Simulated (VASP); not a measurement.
# Ta8Te11 (a cell with a defect) in VASP: single point with PBE

Aim: the single point of Ta8Te11 (a cell with a defect) with PBE.

Program: VASP 6.6.1. These are calculated values, not measurements. Logs are shortened: lines on timing, memory, paths and dates and some standing lists are left out, and cuts for length are marked.

## (1) The cell of the first run

The cell holds a defect, 19 atoms: a = 7.052 Å, b = 7.503 Å, c = 10.476 Å, α = 84.91°, β = 99.69°, γ = 103.59°.

## (2) Single point, PBE

The input, INCAR:

```
PREC     = Accurate       # precision mode
ENCUT    = 400            # plane-wave cutoff, eV
EDIFF    = 1E-6           # SCF threshold, eV
ISMEAR   = -1             # smearing method
SIGMA    = 0.05           # smearing width, eV
LREAL    = False          # projectors in reciprocal space
LASPH    = True           # aspherical terms in the spheres
NELM     = 120            # most SCF steps
ALGO     = Normal         # electronic algorithm
ISIF     = 2              # what is computed and relaxed
LWAVE    = False          # write WAVECAR
LCHARG   = True           # write CHGCAR
GGA      = PE             # functional
LELF     = True           # ELF
LVHAR    = True         
NBANDS   = 92             # bands
GGA_COMPAT= False
```

The input, KPOINTS:

```
regular mesh
0
Gamma
  2 2 2
```

The input, POSCAR:

```
Ta8Te11
1.0
    0.0000000000      7.0521840000      0.0000000000
    0.3745220000     -1.7630460000      7.2837860000
   10.3265560000     -1.7630460000      0.0000000000
Te Ta
11 8
Direct
    0.0467021490      0.1987245369      0.9597076014
    0.4548914308      0.8029273512      0.0412372763
    0.0977333424      0.6807544867      0.7193697945
    0.4039037595      0.3208942437      0.2816139327
    0.2140685703      0.2484129819      0.6296230683
    0.2875408181      0.7532398673      0.3713818139
    0.7508373755      0.5008322595      0.0005036820
    0.6127836586      0.6904771777      0.7377737657
    0.8887652334      0.3111791038      0.2632239228
    0.7222497476      0.2566265676      0.6226931520
    0.7793292835      0.7450273800      0.3782969710
    0.1078771962      0.0457188061      0.3871705437
    0.3937375133      0.9559373381      0.6138364462
    0.2551264531      0.9941831075      0.8440818560
    0.2465116661      0.0074658975      0.1568829779
    0.6151882011      0.0483175920      0.3883501914
    0.8863948597      0.9533281181      0.6126540781
    0.6605342222      1.0194475785      0.8453080053
    0.8410091264     -0.0177834714      0.1556523105
```

Potentials or basis: VASP PAW PBE potentials, release 64 (Te, Ta_pv).

On the command line:

```bash
> cat potpaw_PBE.64/Te/POTCAR potpaw_PBE.64/Ta_pv/POTCAR > POTCAR
> mpirun -np 1 vasp_std > vasp.out
```

OUTCAR:

```text
PREC = Accurate
   ENCUT = 400
   EDIFF = 1E-6
   ISMEAR = -1
   LREAL = False
   LASPH = True
   NELM = 120
   ISIF = 2
   GGA = PE

 ion  position               nearest neighbor table
   1  0.047  0.199  0.960-  15 2.79  14 2.82  18 2.85  19 2.87   7 3.52
   2  0.455  0.803  0.041-  14 2.78  15 2.82  19 2.85  18 2.87   7 3.52
   3  0.098  0.681  0.719-  14 2.70  17 2.85  13 2.86   8 3.48   8 3.59
   4  0.404  0.321  0.282-  15 2.70  16 2.85  12 2.86   9 3.47   9 3.59
   5  0.214  0.248  0.630-  17 2.79  13 2.81  14 2.84  12 2.97  10 3.47  10 3.58
   6  0.288  0.753  0.371-  16 2.79  12 2.81  15 2.84  13 2.97  11 3.47  11 3.58
   7  0.751  0.501  0.001-   9 3.10   8 3.10   1 3.52   2 3.52
   8  0.613  0.690  0.738-  18 2.73  17 2.82  13 2.89   7 3.10   3 3.48   3 3.59
   9  0.889  0.311  0.263-  19 2.73  16 2.82  12 2.89   7 3.10   4 3.47   4 3.59
  10  0.722  0.257  0.623-  17 2.80  13 2.82  18 2.83  16 2.92   5 3.47   5 3.58
  11  0.779  0.745  0.378-  16 2.80  12 2.82  19 2.84  17 2.92   6 3.47   6 3.58
  12  0.108  0.046  0.387-   6 2.81  19 2.81  15 2.81  11 2.82   4 2.86   9 2.89   5 2.97  13 2.98
                            17 2.99  16 3.48  16 3.57
  13  0.394  0.956  0.614-   5 2.81  18 2.81  14 2.81  10 2.82   3 2.86   8 2.89   6 2.97  12 2.98
                            16 2.99  17 3.48  17 3.57
  14  0.255  0.994  0.844-   3 2.70   2 2.78  13 2.81  18 2.82   1 2.82   5 2.84  17 3.22  15 3.30

  15  0.247  0.007  0.157-   4 2.70   1 2.79  12 2.81  19 2.82   2 2.82   6 2.84  16 3.22  14 3.30

  16  0.615  0.048  0.388-   6 2.79  11 2.80   9 2.82   4 2.85  17 2.92  10 2.92  13 2.99  15 3.22
                            19 3.26  12 3.48  12 3.57
  17  0.886  0.953  0.613-   5 2.79  10 2.80   8 2.82   3 2.85  16 2.92  11 2.92  12 2.99  14 3.22
                            18 3.26  13 3.48  13 3.57
  18  0.661  0.019  0.845-   8 2.73  13 2.81  14 2.82  10 2.83   1 2.85   2 2.87  17 3.26  19 3.30

  19  0.841  0.982  0.156-   9 2.73  12 2.81  15 2.82  11 2.84   2 2.85   1 2.87  16 3.26  18 3.30

  LATTYP: Found a triclinic cell.
 ALAT       =     7.5034749563
 B/A-ratio  =     2.3353016017
 C/A-ratio  =     3.4503352779
 COS(alpha) =     0.0159475606
 COS(beta)  =     0.5874700009
 COS(gamma) =     0.8033650399

  Lattice vectors:

 A1 = (  -0.3745220000,   1.7630460000,  -7.2837860000)
 A2 = (   9.5775120000,   1.7630460000, -14.5675720000)
 A3 = ( -21.4021560000,   0.0000000000, -14.5675720000)

Analysis of symmetry for initial positions (statically):
=====================================================================
 Subroutine PRICEL returns:
 Original cell was already a primitive cell.

 Routine SETGRP: Setting up the symmetry group for a
 triclinic supercell.

 Subroutine GETGRP returns: Found  1 space group operations
[... 144 lines left out ...]
   PSTRESS=    0.0 pullay stress
   NELECT =     154.0000    total number of electrons
   NUPDOWN=      -1.0000    fix difference up-down
   EMIN   =  10.00;   EMAX   =-10.00  energy-range for DOS
   EFERMI =   0.00;   METHOD = LEGACY
   ISMEAR =    -1;   SIGMA  =   0.05  broadening in eV -4-tet -1-fermi 0-gaus
   EFERMI_NEDOS =   21; number of points for ismear=-14 and -15
   IALGO  =     38    algorithm
   IMIX   =      4    mixing-type and parameters
     AMIX     =   0.40;   BMIX     =  1.00
     AMIX_MAG =   1.60;   BMIX_MAG =  1.00
  volume/ion in A,a.u.               =      27.92       188.40
  Fermi-wavevector in a.u.,A,eV,Ry     =   1.084018  2.048496 15.988124  1.175094
  Thomas-Fermi vector in A             =   2.220097
   LORBIT       =      0    0 simple, 1 ext, 2 COOP (PROOUT), +10 PAW based schemes
   GGA     = PE    functional components
   LHFCALC =     F    Hartree Fock is set to
   AEXX    =    0.0000 exact exchange contribution
   IVDW    =     0    specifies the selected vdW correction
   LEPSILON=     F    determine dielectric tensor
   LRPA    =     F    only Hartree local field effects (RPA)
 non-spin polarized calculation
  energy-cutoff  :      400.00
  volume of cell :      530.44
 maximum number of plane-waves:      9682
 NGX is ok and might be reduce to    48
   NGX = 23   NGY = 25   NGZ = 35

 number of electron     153.9999991 magnetization

 Free energy of the ion-electron system (eV)
  ---------------------------------------------------
  ext. energy  EPLUGINS =         0.00000000
  ---------------------------------------------------
  free energy    TOTEN  =      -130.03585671 eV

  energy without entropy =     -129.94476044  energy(sigma->0) =     -129.99030857

 E-fermi :   5.7916     XC(G=0):  -9.8882

 val. band max:        5.7905320344   @ k =   0.5000  -0.0000   0.0000
 cond. band min:       5.8094135361   @ k =   0.0000   0.0000   0.5000
 fundamental gap:      0.0188815017
 Fermi energy:         5.7916321175

 k-point     1 :       0.0000    0.0000    0.0000
  band No.  band energies     occupation
      1     -29.1117      2.00000
      2     -29.0681      2.00000
      3     -29.0632      2.00000
      4     -29.0535      2.00000
      5     -29.0495      2.00000
      6     -29.0077      2.00000
[... 725 lines left out ...]
     88       7.3879      0.00000
     89       7.7843      0.00000
 [bands above 89 left out]

------------------------ aborting loop because EDIFF is reached ----------------------------------------

  FORCE on cell =-STRESS in cart. coord.  units (eV):
  Direction    XX          YY          ZZ          XY          YZ          ZX
  --------------------------------------------------------------------------------------
  -------------------------------------------------------------------------------------
  Total       -3.5779664      8.0893470      4.3838076      0.5362553     -1.9515790     -0.1924062
  in kB      -10.8071338     24.4336153     13.2411514      1.6197420     -5.8946824     -0.5811568
  external PRESSURE =       8.9558777 kB  Pullay stress =       0.0000000 kB

 VOLUME and BASIS-vectors are now :
 -----------------------------------------------------------------------------
  energy-cutoff  :      400.00
  volume of cell :      530.44
      direct lattice vectors                 reciprocal lattice vectors
     0.000000000  7.052184000  0.000000000     0.024209427  0.141800044  0.033077995
     0.374522000 -1.763046000  7.283786000     0.000000000  0.000000000  0.137291238
    10.326556000 -1.763046000  0.000000000     0.096837707  0.000000000 -0.004979258

 POSITION                                       TOTAL-FORCE (eV/Angst)
 -----------------------------------------------------------------------------------
      9.98490     -1.71302      1.44747        -0.004309      0.015676     -0.001813
      0.72655      1.71968      5.84835         0.007435     -0.015360     -0.000597
      7.68357     -1.77925      4.95847        -0.002120     -0.001016     -0.019325
      3.02828      1.78615      2.33732         0.001646     -0.001999      0.018563
      6.59487     -0.03837      1.80939        -0.002308     -0.000904      0.017731
      4.11720      0.04503      5.48644         0.000332     -0.000421     -0.017518
[... 11 lines left out ...]
      8.73640      3.13361      0.14165        -0.001990     -0.002950      0.004495
      1.97521      3.92484      7.15425         0.005096      0.007386     -0.003433
 -----------------------------------------------------------------------------------
    total drift:                                0.000102     -0.000153      0.000293

  FREE ENERGIE OF THE ION-ELECTRON SYSTEM (eV)
  ---------------------------------------------------
  free  energy   TOTEN  =      -130.0358567060 eV

  energy  without entropy=     -129.9447604391  energy(sigma->0) =     -129.99030857
```

It took 14 min on 1 thread of Oxide Virtual Turin-like, shared host; peak memory 0.45 GiB.

What came out:

- Free energy: -130.0359 eV
- Pressure: 0.9 GPa
- Largest force: 0.031 eV/Å
- Band gap on the k mesh: zero (bands 77 and 78 overlap by 0.17 eV)

Forces in eV/Å, atoms in the order of the input:
```
Te  -0.004  0.016 -0.002
Te   0.007 -0.015 -0.001
Te  -0.002 -0.001 -0.019
Te   0.002 -0.002  0.019
Te  -0.002 -0.001  0.018
Te   0.000  0.000 -0.018
Te   0.000  0.000  0.000
Te   0.023  0.009 -0.019
Te  -0.023 -0.005  0.017
Te  -0.004  0.004  0.015
Te   0.003 -0.003 -0.013
Ta   0.001 -0.004  0.005
Ta  -0.005  0.002 -0.005
Ta   0.003 -0.001  0.000
Ta   0.000 -0.005  0.001
Ta   0.012 -0.001  0.005
Ta  -0.012  0.003 -0.005
Ta  -0.002 -0.003  0.004
Ta   0.005  0.007 -0.003
```

Levels at points of the mesh, in eV from the Fermi level:
| k point | band 74 | band 75 | band 76 | band 77 | band 78 | band 79 | band 80 | band 81 |
| --- | --- | --- | --- | --- | --- | --- | --- | --- |
| (0.00, 0.00, 0.00) | -0.67 | -0.52 | -0.27 | -0.10 | 0.23 | 0.37 | 0.61 | 0.81 |
| (0.50, 0.00, 0.00) | -0.64 | -0.45 | -0.20 | 0.00 | 0.08 | 0.11 | 0.31 | 0.38 |
| (0.00, 0.50, 0.00) | -0.68 | -0.36 | -0.10 | -0.06 | 0.16 | 0.18 | 0.54 | 0.78 |
| (0.50, 0.50, 0.00) | -0.47 | -0.43 | -0.24 | -0.12 | 0.18 | 0.27 | 0.35 | 0.55 |
| (0.00, 0.00, 0.50) | -0.61 | -0.40 | -0.38 | 0.02 | 0.11 | 0.35 | 0.38 | 0.61 |
| (0.50, 0.00, 0.50) | -0.56 | -0.40 | -0.30 | -0.20 | -0.14 | 0.12 | 0.29 | 0.34 |
| (0.00, 0.50, 0.50) | -0.48 | -0.41 | -0.04 | -0.01 | 0.20 | 0.23 | 0.47 | 0.56 |
| (0.50, 0.50, 0.50) | -0.53 | -0.43 | -0.37 | -0.20 | -0.15 | 0.20 | 0.47 | 0.58 |

Caveat: the k points lie up to 0.46 Å⁻¹ apart; spin-orbit coupling is left out, which moves the levels of the heavy elements.
